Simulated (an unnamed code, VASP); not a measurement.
# LiH: VASP beside the unnamed code, part 2 of 2

Wanted: the spread between two codes on one cell, functional and k mesh. The cell is taken from a series of runs on this material, whose earlier steps may have relaxed, scaled, displaced or heated it; both programs get it as it stands.

VASP 6.6.1 and the unnamed code.

So far: The starting structure; VASP: zone-centre phonons, PBE.

### Step 3. The unnamed code: zone-centre phonons, PBE

Level of this step: the unnamed code beside VASP: Kohn-Sham DFT, plane waves, PBE (unnamed code).

Unnamed-code runs on norm-conserving files, of PseudoDojo where its log says so.

The same cell, functional and mesh now go to the unnamed code, which takes its cutoff from its data sets.

Contents of input.yaml:

```yaml
crystal:
  lattice:
    - [-2.003516835, 0.0, 2.003516835]
    - [0.0, 2.003516835, 2.003516835]
    - [-2.003516835, 2.003516835, 0.0]
  atoms:
    - { symbol: Li, position: [0.0, 0.0, 0.0] }
    - { symbol: H, position: [0.5, 0.5, 0.5] }
kpoints:
  mp_grid: { grid: [8, 8, 8] }
hamiltonian:
  xc: pbe
  pseudopotentials: { kind: nc, accuracy: standard }
scf:
  occupations: { method: fixed }
output:
  eigenvalues: true
phonons:
  method: dfpt
  dielectric: true
  rigid_motions: translations
```

On the command line:

```
dft run input.yaml --threads 2 --pin off --max-ram 4096MiB --backend cpu --events-out ev --progress --plain --runs-dir out
```

Numbers of over 12 decimals in the logs are rounded to 6 here.

Log:

```text
Engine: dft, aarch64-unknown-linux-gnu
Pseudopotentials: kind: nc
Pseudopotential: Li, nc, valence charge 3, recommended cutoff 1006.821291 eV (normal), Li.nc.paw (PseudoDojo's, or run here from an input of PseudoDojo's; its table is named by hamiltonian.pseudopotentials.accuracy)
Pseudopotential: H, nc, valence charge 1, recommended cutoff 979.609905 eV (normal), H.nc.paw (PseudoDojo's, or run here from an input of PseudoDojo's; its table is named by hamiltonian.pseudopotentials.accuracy)
Functional definition: PBE
  parameter kappa = 0.804
  parameter beta = 0.066725
  exchange = pbe_x(kappa = kappa, mu = beta*pi^2/3)
  correlation = pbe_c(beta = beta)
Crystal: 2 atoms, lattice volume = 16.085 Å³
Basis set: ecut = 1006.821291 eV, 1211 PW (Γ), exchange–correlation on 60×60×60 points (8 copies of the dense FFT grid, shifted against one another)
Bands: 6, of which v1, the nominal top of the filled ones, is band 2 counted from 1 (1 counted from 0)
Symmetry: 48 space group operations
k-points: 59 of 512 (irreducible under 8 space group operations, time reversal used)
Non-local potential: Li, projectors of the file, l = 0: 2, l = 1: 2
Non-local potential: H, projectors of the file, l = 0: 2, l = 1: 1
Initial density: superposition of atomic densities (chi_scale 0.1, normalization cell, long waves kept (reshape's long-wave potential 0.00 eV rms))
Initial wavefunctions: pseudopotential atomic-orbital guess
Functional: x = pbe(κ = 0.804, μ = 0.219515), c = pbe(β = 0.066725)
SCF iter   1: F=—  HF=-212.905069 eV  |F-HF|=—  |Δ(HF+E_count)|=         —  Δρ=6.08e-2  dr2=5.29e-1  ethr=3.10e-3  ⟨swp⟩=4.0  Hψ=2826  notcnv=0  defer=5
preconditioner: auto → none  [insulator: Δε(μ)=3.690 eV  Ē_g=14.597 eV  n_scr=0 (ndim 8)  ℏωp=13.1 eV  f_vac=0.000  ε∞_Penn≈1.8]
SCF iter   2: F=—  HF=-212.750829 eV  |F-HF|=—  |Δ(HF+E_count)|=   1.54e-1  Δρ=1.87e-2  dr2=5.48e-2  ethr=3.10e-3  ⟨swp⟩=2.0  Hψ=951  notcnv=0  defer=102
SCF iter   3: F=—  HF=-212.737288 eV  |F-HF|=—  |Δ(HF+E_count)|=   1.35e-2  Δρ=1.68e-3  dr2=1.86e-4  ethr=1.37e-3  ⟨swp⟩=2.7  Hψ=527  notcnv=0  defer=108
SCF iter   4: F=—  HF=-212.737647 eV  |F-HF|=—  |Δ(HF+E_count)|=   3.58e-4  Δρ=8.11e-5  dr2=3.38e-7  ethr=4.65e-6  ⟨swp⟩=2.2  Hψ=551  notcnv=0  defer=108
SCF iter   5: F=—  HF=-212.737648 eV  |F-HF|=—  |Δ(HF+E_count)|=   1.50e-6  Δρ=4.89e-6  dr2=8.59e-10  ethr=8.45e-9  ⟨swp⟩=2.0  Hψ=417  notcnv=0  defer=12
SCF iter   6: F=-212.737648 eV  HF=-212.737648 eV  |F-HF|=1.51e-11  |Δ(HF+E_count)|=   2.68e-9  Δρ=3.52e-7  dr2=9.58e-12  ethr=2.50e-12  ⟨swp⟩=7.7  Hψ=1859  notcnv=0
SCF 1 converged in 6 iterations: F = -212.737648 eV  dr2 = 9.58e-12
DFPT response loops at Γ: preconditioner auto → none (the input reference at scf.mixing.eps_inf says where Resta's filter doesn't serve); β = 0.50; Broyden in place of MSR1
── the response to a field inside a basis, on 10×10×10 k-points: an SCF that follows is theirs, and a resumed run solves both again ──
Bands: 3, of which v1, the nominal top of the filled ones, is band 2 counted from 1 (1 counted from 0)
k-points: 110 of 1000 (irreducible under 12 space group operations)
Initial density: handed on by an earlier stage of this run
Initial wavefunctions: pseudopotential atomic-orbital guess (no wavefunctions were taken with the density)
Eigensolver: Dense (110 Hₖ)
SCF iter   1: F=—  HF=-212.737613 eV  |F-HF|=—  |Δ(HF+E_count)|=         —  Δρ=7.18e-5  dr2=1.59e-7  ethr=1.00e-1
preconditioner: auto → none  [insulator: Δε(μ)=3.372 eV  Ē_g=9.099 eV  n_scr=0 (ndim 8)  ℏωp=13.1 eV  f_vac=0.000  ε∞_Penn≈3.1]
SCF iter   2: F=-212.737613 eV  HF=-212.737613 eV  |F-HF|=7.65e-8  |Δ(HF+E_count)|=   2.09e-7  Δρ=3.61e-5  dr2=3.10e-8  ethr=3.98e-9
SCF 1 converged in 2 iterations: F = -212.737613 eV  dr2 = 3.10e-8
DFPT response loops at Γ: mixed as the last ones told, above
WARN: field response: ε∞ stands inside a basis, on 10×10×10 points; the force constants stand on the 8×8×8 k-mesh, whose period is 12.25 times the interband length at k = (0.0000, -0.5000, -0.5000), direct gap 2.988 eV, under 14: take them and everything formed from them as unconverged, and compare with a denser kpoints.mp_grid
SCF converged after 6 iterations
Free energy (F): -212.737648 eV
Harris-Foulkes:  -212.737648 eV  (|F-HF|=1.51e-11)
Internal energy: -212.737648 eV  (E = F + TS)
E sigma→0 (E₀):  -212.737648 eV
Fermi energy:    0.644521 eV
--- Per-component energies (eV) ---
  E_band       = -90.507628
  E_kinetic    = 157.714235
  E_local      = -135.876160  (includes V_loc(G=0)·N_el)
  E_nonlocal   = -128.582509
  E_hartree    = 44.186258
  E_xc         = -56.050677
  E_vxc        = -72.135704  (∫ρ·V_xc dr)
  E_ewald      = -94.128793
  E_smearing   = -0.000000  (= −TS)
  E_closure    = 0.000000  (closes the sum)
  Σ components = -212.737648   (vs F -212.737648, Δ=0.00e0)
--- Band table (eV; the first three rows and the last of 59) ---
  k-point 0: bands = ["-43.6033", "-4.7946", "16.7441", "18.5469", "18.5469", "18.5469"]
  k-point 1: bands = ["-43.5965", "-4.5192", "14.5227", "17.2194", "17.9974", "17.9974"]
  k-point 2: bands = ["-43.5801", "-3.7292", "10.3728", "15.7209", "17.3026", "17.3026"]
  k-point 58: bands = ["-43.5427", "0.6445", "3.6322", "11.4710", "11.4710", "14.6475"]
--- Phonons (Γ-DFPT): 2 representative perturbations + reference, on 59 of 512 k-points (Σ response iterations 7) ---
  k mesh reduced under 8 symmetry operations, with k and −k counted as one. Each operation leaves every solved perturbation unchanged. A smaller set is not considered because the run solves the response to a homogeneous field
  ASR residual: 7.462e-5 → 0.000e0 eV/Å²; symmetrization residual: 4.422e-7 eV/Å²
  ASR residual per site (eV/Å²): 1.32e-5 7.46e-5
  Γ frequencies (cm⁻¹): 0.00 0.00 0.00 584.17 584.17 584.17
  ε∞ (high-frequency dielectric tensor):
        4.379128     0.000000     0.000000
        0.000000     4.379128     0.000000
        0.000000     0.000000     4.379128
  ε⁰ (static dielectric tensor: ions relaxed, cell fixed):
       14.958323     0.000000     0.000000
        0.000000    14.958323     0.000000
        0.000000     0.000000    14.958323
  ε⁰ − ε∞ (ionic part):
       10.579195     0.000000     0.000000
        0.000000    10.579195     0.000000
        0.000000     0.000000    10.579195
  softest optical mode at Γ: 584.17 cm⁻¹; the repairs (sum rule, projections) moved no ω² at Γ by more than (4.57 cm⁻¹)²
  Born effective charges Z* (e; rows j = field, columns β = displacement):
    site 0:
         1.01916    0.00000    0.00000
         0.00000    1.01916   -0.00000
        -0.00000    0.00000    1.01916
    site 1:
        -1.01916   -0.00000   -0.00000
        -0.00000   -1.01916    0.00000
         0.00000   -0.00000   -1.01916
  Z* charge neutrality: 3.914e-4 e pre-enforcement
  solved inside a basis spanned on kpoints, on 10×10×10 k-points, its susceptibility summed on 14×14×14: ε∞ is read to err by 1.6e-2, Z* by 9.8e-3 e (field_mesh: kpoints solves on kpoints); Z* is corrected for what the basis lacks
  optical modes at Γ without the LO–TO term, one row a degenerate level:
      ω (cm⁻¹)  modes    IR ((D/Å)²/amu)
        584.17      3            81.6782
  optical modes at Γ + LO–TO along q̂ = [1.0000, 0.0000, 0.0000]:
      ω (cm⁻¹)  modes    IR ((D/Å)²/amu)
        584.17      2            54.4521
       1079.66      1            27.2261
  optical modes at Γ + LO–TO along q̂ = [0.0000, 1.0000, 0.0000]:
      ω (cm⁻¹)  modes    IR ((D/Å)²/amu)
        584.17      2            54.4521
       1079.66      1            27.2261
  optical modes at Γ + LO–TO along q̂ = [0.0000, 0.0000, 1.0000]:
      ω (cm⁻¹)  modes    IR ((D/Å)²/amu)
        584.17      2            54.4521
       1079.66      1            27.2261
```

It took 11 s on 2 threads of Arm Neoverse N1, shared host; peak memory 0.38 GiB.

Reading the cycles: dr2 is the Hartree energy of the density residual (eV), the measure of convergence; HF is the Harris–Foulkes estimate of the energy, which meets the free energy F at convergence.

### Step 4. Side by side

Known differences besides the potentials themselves: fixed occupations in the unnamed code, narrow Gaussian smearing in VASP; VASP's response is taken on the typed mesh, the unnamed code refines its own for the field response alone; the cutoff is 1006.82 eV in the unnamed code and 750 eV in VASP. Total energies have different zeros and are not compared.

Both answers:

```tsv
quantity	unnamed code	VASP	difference
ε∞ xx	4.38	4.47	-1.99 %
ε∞ yy	4.38	4.47	-1.99 %
ε∞ zz	4.38	4.47	-1.99 %
Born charge of Li1 (mean of the diagonal) (e)	1.02	1.03	-0.01
Born charge of H2 (mean of the diagonal) (e)	-1.02	-1.03	+0.01
optical mode 1 to 3 (cm⁻¹)	584.2	585.2	-0.17 %
```

Modes are paired by rising frequency, not by their patterns, so a pair may set unlike modes beside each other; they are those without the splitting of longitudinal modes.

### Step 5. What came out

| Item | Value |
| --- | --- |
| r.m.s. difference of the optical zone-centre modes, each program's sorted by frequency (zone-centre phonons, PBE) | 0.99 cm⁻¹ |
| difference in ε∞ xx (zone-centre phonons, PBE) | -2.0 % |

The r.m.s. difference of the optical zone-centre modes, each program's sorted by frequency is 0.99 cm⁻¹ (zone-centre phonons, PBE). Among the rows given in per cent, the largest difference of the zone-centre phonons, PBE pair is in ε∞ xx, -2.0 %. How closely two codes agree says nothing of how well the functional describes the real material.

[Lines on the potential files, build, host, timing and source positions are cut from VASP's logs without a mark.]

[Logs are printed without paths, hosts, clocks, repeated set-up lines and the standing remarks that a program may print on its own settings, such as how far it seeks lower states.]

[Hosts, paths, dates, database ids (printed as entryN), source tags and the programs' standing remarks are cut or masked in the printed files.]

[VASP runs that did not converge can be left out without a line of their own.]
